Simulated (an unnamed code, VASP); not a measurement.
# SnClF3 in two plane-wave programs, part 2 of 2

One calculation is typed for both programs; each brings its own data sets. How far apart do they land? Of the first pair: The structure shown is the start of the unnamed-code relaxation below; VASP solves that cell, so the two are compared at the walk's first step.

VASP 6.6.1 and the unnamed code.

So far: Set-up; the unnamed code: relaxation, PBE; VASP: single point, PBE, start cell, pair 1.

### 3. VASP: single point, PBE, start cell, pair 1 (continued)

Level of this step: PBE; plane waves and PAW (Sn_d, Cl, F) (VASP).

Numbers of over 12 decimals in the logs are rounded to 6 here.

Parts of OUTCAR (step 3):

```text
ion  position               nearest neighbor table
   1  0.000  0.000  0.307-   2 2.09   5 2.09   4 2.25   3 2.25   3 2.25   4 2.25
   2  0.000  0.000  0.372-   1 2.09
   3  0.500  0.500  0.307-   1 2.25   1 2.25
   4  0.500  0.000  0.307-   1 2.25   1 2.25
   5  0.000  0.000  0.242-   1 2.09

  LATTYP: Found a simple tetragonal cell.
 ALAT       =     4.4969350000
 C/A-ratio  =     7.1487008373

 Subroutine GETGRP returns: Found  8 space group operations
 (whereof  8 operations were pure point group operations)

The static configuration has the point symmetry C_4v.

 Found     15 irreducible k-points:

   k-points           NKPTS =     15   k-points in BZ     NKDIM =     15   number of bands    NBANDS=     27

   dimension x,y,z NGX =    36 NGY =   48 NGZ =  240
   dimension x,y,z NGXF=    72 NGYF=   96 NGZF=  480

   ENCUT  =  520.0 eV  38.22 Ry    6.18 a.u.   8.36 11.82 59.77*2*pi/ulx,y,z

   NELECT =      42.0000    total number of electrons

 k-points in reciprocal lattice and weights: Automatic mesh
   0.00000000  0.00000000  0.00000000       0.016
   0.12500000  0.00000000  0.00000000       0.062
   0.25000000  0.00000000  0.00000000       0.062
   0.37500000  0.00000000  0.00000000       0.062
   0.50000000  0.00000000  0.00000000       0.016
   0.00000000  0.12500000  0.00000000       0.062
   0.25000000  0.12500000  0.00000000       0.125
   0.37500000  0.12500000  0.00000000       0.125
   0.50000000  0.12500000  0.00000000       0.062
[...]
0.50000000  0.37500000  0.00000000       0.062
   0.00000000  0.50000000  0.00000000       0.031

 dipolmoment           0.000000      0.000000     -0.311133 electrons x Angstroem

 average (electrostatic) potential at core
       1-113.6195       2-101.8348       3 -84.8470       4 -84.8470       5 -83.9097

 E-fermi :  -6.6338

 k-point     1 :       0.0000    0.0000    0.0000
  band No.  band energies     occupation
    ...
     17      -9.1020      2.00000
     18      -8.6951      2.00000
     19      -8.6951      2.00000
     20      -8.0306      2.00000
     21      -8.0306      2.00000
     22      -5.2670      0.00000
     23      -0.7727      0.00000
     24      -0.0368      0.00000
     25       0.4264      0.00000
     26       0.9113      0.00000
    ...

 k-point     2 :       0.1250    0.0000    0.0000
  band No.  band energies     occupation
    ...
     17      -9.2158      2.00000
     18      -8.6576      2.00000
     19      -8.6539      2.00000
     20      -8.0324      2.00000
     21      -8.0307      2.00000
     22      -5.0443      0.00000
     23      -0.5447      0.00000
     24       0.2022      0.00000
     25       0.6064      0.00000
     26       0.9494      0.00000
    ...

 k-point     3 :       0.2500    0.0000    0.0000
  band No.  band energies     occupation
    ...
     17      -9.1097      2.00000
     18      -8.6471      2.00000
     19      -8.6321      2.00000
     20      -8.0252      2.00000
     21      -8.0230      2.00000
     22      -4.4260      0.00000
     23      -0.0116      0.00000
     24       0.0730      0.00000
     25       0.3081      0.00000
     26       0.9027      0.00000
    ...

  Total       -5.1803811     -5.1803811      3.4226655      0.0000000     -0.0000000      0.0000000
  in kB      -12.7671905    -12.7671905      8.4352525      0.0000000     -0.0000000      0.0000000
  external PRESSURE =      -5.6997095 kB  Pullay stress =       0.0000000 kB

  energy-cutoff  :      520.00
  volume of cell :      650.10
      direct lattice vectors                 reciprocal lattice vectors
     4.496935000  0.000000000  0.000000000     0.222373683 -0.222373683  0.000000000
     4.496935000  4.496935000  0.000000000     0.000000000  0.222373683  0.000000000
     0.000000000  0.000000000 32.147243000     0.000000000  0.000000000  0.031106867

 POSITION                                       TOTAL-FORCE (eV/Angst)
 -----------------------------------------------------------------------------------
      0.00000      0.00000      9.87941         0.000000     -0.000000     -7.632252
      0.00000      0.00000     11.96622        -0.000000      0.000000      4.779882
      4.49693      2.24847      9.87941        -0.000000      0.000000     -0.111492
      2.24847      0.00000      9.87941         0.000000      0.000000     -0.111492
      0.00000      0.00000      7.79260        -0.000000      0.000000      3.075353
 -----------------------------------------------------------------------------------
    total drift:                                0.000755      0.000755      0.000645

  FREE ENERGIE OF THE ION-ELECTRON SYSTEM (eV)
  ---------------------------------------------------
  free  energy   TOTEN  =       -20.0009653104 eV

  energy  without entropy=      -20.0009653104  energy(sigma->0) =      -20.00096531

 vacuum level on the upper side and lower side of the slab        -0.224         2.559

 total charge
# of ion       s       p       d       tot
------------------------------------------
    1        0.931   0.864  10.209  12.004
    2        1.613   3.566   0.000   5.179
    3        1.737   4.318   0.000   6.054
    4        1.737   4.318   0.000   6.054
    5        1.749   4.223   0.000   5.972
--------------------------------------------------
tot          7.767  17.289  10.209  35.264

[... 3 further parts left out ...]
```

### 4. Differences

Known differences besides the potentials themselves: the unnamed code cuts the interaction across the vacuum, VASP repeats the sheet with a dipole correction (LDIPOL); the cutoff is 420 eV in the unnamed code and 520 eV in VASP. Total energies have different zeros and are not compared.

Forces (eV/Å; atoms numbered as in POSCAR):

```tsv
atom	unnamed code x, y, z	VASP x, y, z
Sn1	0.000, 0.000, -7.908	0.000, 0.000, -7.632
Cl2	0.000, 0.000, 4.962	0.000, 0.000, 4.780
F3	0.000, 0.000, -0.116	0.000, 0.000, -0.111
F4	0.000, 0.000, -0.116	0.000, 0.000, -0.111
F5	0.000, 0.000, 3.178	0.000, 0.000, 3.075
```

The forces differ by 89 meV/Å r.m.s., which is 3.6 % of the r.m.s. force of 2.457 eV/Å (both taken over all components). VASP's last cycles still show a density residual of 4e-03, so its state may not be settled. Where the cell holds vacuum, a pressure given here is an average over it and none of the material.

### 5. The unnamed code: relaxation, PBE

This run makes the geometry at which the two programs are then compared.

The structure compared here is the end of the unnamed-code relaxation.

This is the run of step 2 again, met here at its other cell.

### 6. VASP: single point, PBE, relaxed cell, pair 2

The same cell, functional, mesh and smearing now go to VASP, with its own data sets.

The input, INCAR:

```
SYSTEM = SnClF3
PREC = Accurate
ENCUT = 520
EDIFF = 1E-06
NELM = 120
ISMEAR = -1
SIGMA = 0.05
LREAL = .FALSE.
ALGO = Normal
GGA = PE
NBANDS = 27
LORBIT = 11
LWAVE = .FALSE.
LCHARG = .FALSE.
ISIF = 2
LDIPOL = .TRUE.
IDIPOL = 3
DIPOL = 0.5 0.5 0.307
LVHAR = .TRUE.
LASPH = .TRUE.
GGA_COMPAT = .FALSE.
EFERMI = MIDGAP
NELMDL = -8
KPAR = 2
```

The input, POSCAR:

```
SnClF3
1.0
    4.1976061666      0.0000000000      0.0000000000
    4.1976061666      4.1976061666      0.0000000000
    0.0000000000      0.0000000000     32.1472431269
Sn Cl F
1 1 3
Direct
    0.0000000000      0.0000000000      0.3053448668
    0.0000000000      0.0000000000      0.3770074709
    0.5000000000      0.5000000000      0.3038589958
    0.5000000000      0.0000000000      0.3038589958
    0.0000000000      0.0000000000      0.2465171102
```

The input, KPOINTS:

```
Automatic mesh
0
Gamma
8 8 1
0 0 0
```

Potentials, in the order of the species: Sn_d, Cl and F (PBE family, release 64).

Started as:

```
> mpirun -np 2 vasp_std
```

What it wrote:

```text
[... set-up lines as in an earlier step ...]
 entering main loop
       N       E                     dE             d eps       ncg     rms          rms(c)
DAV:   1     0.459567465813E+03    0.45957E+03   -0.16305E+04   946   0.116E+03
DAV:   2     0.694482307405E+02   -0.39012E+03   -0.37922E+03  1208   0.279E+02
DAV:   3    -0.211616462078E+02   -0.90610E+02   -0.90369E+02   959   0.160E+02
DAV:   4    -0.237734323504E+02   -0.26118E+01   -0.26030E+01  1011   0.365E+01
[...]
DAV:  25    -0.211604569763E+02   -0.51410E-05   -0.75799E-08   749   0.150E-03    0.268E-04
DAV:  26    -0.211604591036E+02   -0.21273E-05   -0.28464E-08   703   0.101E-03    0.205E-04
DAV:  27    -0.211604598934E+02   -0.78976E-06   -0.24236E-09   744   0.640E-04
   1 F= -.21160460E+02 E0= -.21160460E+02  d E =-.383091E-12
```

Hardware: 2 MPI ranks of Intel Xeon Platinum 8375C at 2.90GHz (Ice Lake), shared host.

Parts of OUTCAR (step 6):

```text
  Total        0.0885466      0.0885466      0.1551921      0.0000000      0.0000000      0.0000000
  in kB        0.2504582      0.2504582      0.4389682      0.0000000      0.0000000      0.0000000
  external PRESSURE =       0.3132949 kB  Pullay stress =       0.0000000 kB

 POSITION                                       TOTAL-FORCE (eV/Angst)
 -----------------------------------------------------------------------------------
      0.00000      0.00000      9.81600        -0.000000     -0.000000      0.221448
      0.00000      0.00000     12.11975         0.000000     -0.000000     -0.032854
      4.19761      2.09880      9.76823        -0.000000     -0.000000      0.005317
      2.09880      0.00000      9.76823         0.000000      0.000000      0.005317
      0.00000      0.00000      7.92485         0.000000     -0.000000     -0.199228
 -----------------------------------------------------------------------------------
    total drift:                               -0.000000     -0.000002     -0.000736

  FREE ENERGIE OF THE ION-ELECTRON SYSTEM (eV)
  ---------------------------------------------------
  free  energy   TOTEN  =       -21.1604598934 eV

  energy  without entropy=      -21.1604598934  energy(sigma->0) =      -21.16045989

[... 1 part as in an earlier step ...]

[... 2 further parts left out ...]
[key lines of the parts left out:]
E-fermi :  -6.1823
```

### 7. Comparison

Compared:

```tsv
quantity	unnamed code	VASP	difference
gap on the k mesh (eV)	2.814	2.839	-0.024
```

Forces (eV/Å; atoms numbered as in POSCAR):

```tsv
atom	unnamed code x, y, z	VASP x, y, z
Sn1	0.000, 0.000, 0.001	0.000, 0.000, 0.221
Cl2	0.000, 0.000, 0.000	0.000, 0.000, -0.033
F3	0.000, 0.000, 0.000	0.000, 0.000, 0.005
F4	0.000, 0.000, 0.000	0.000, 0.000, 0.005
F5	0.000, 0.000, 0.000	0.000, 0.000, -0.199
```

The forces differ by 77 meV/Å r.m.s., where the r.m.s. force is 0.000 eV/Å in the unnamed code and 0.077 eV/Å in VASP: the atoms lie near their places of rest in the unnamed code, so a percentage would say little (all taken over all components). A gap on the mesh is an upper bound, since the band edges may lie between its points. Where the cell holds vacuum, a pressure given here is an average over it and none of the material.

### 8. Results

```json
{
  "r.m.s. force difference (single point, PBE, start cell, pair 1)": "3.6 % of the r.m.s. force",
  "r.m.s. force difference (single point, PBE, relaxed cell, pair 2)": "77 meV/Å"
}
```

In words: The r.m.s. force difference is 77 meV/Å (single point, PBE, relaxed cell, pair 2), beyond the 12 meV/Å picked in this series as the mark of a large difference. What causes the difference of the single point, PBE, start cell, pair 1 pair stays open here. What causes the difference of the single point, PBE, relaxed cell, pair 2 pair stays open here. How closely two codes agree says nothing of how well the functional describes the real material.

[Lines on the potential files, build, host, timing and source positions are cut from VASP's logs without a mark.]

[Logs are printed without paths, hosts, clocks, repeated set-up lines and the standing remarks that a program may print on its own settings, such as how far it seeks lower states.]

[Hosts, paths, dates, database ids (printed as entryN), source tags and the programs' standing remarks are cut or masked in the printed files.]

[VASP runs that did not converge can be left out without a line of their own.]
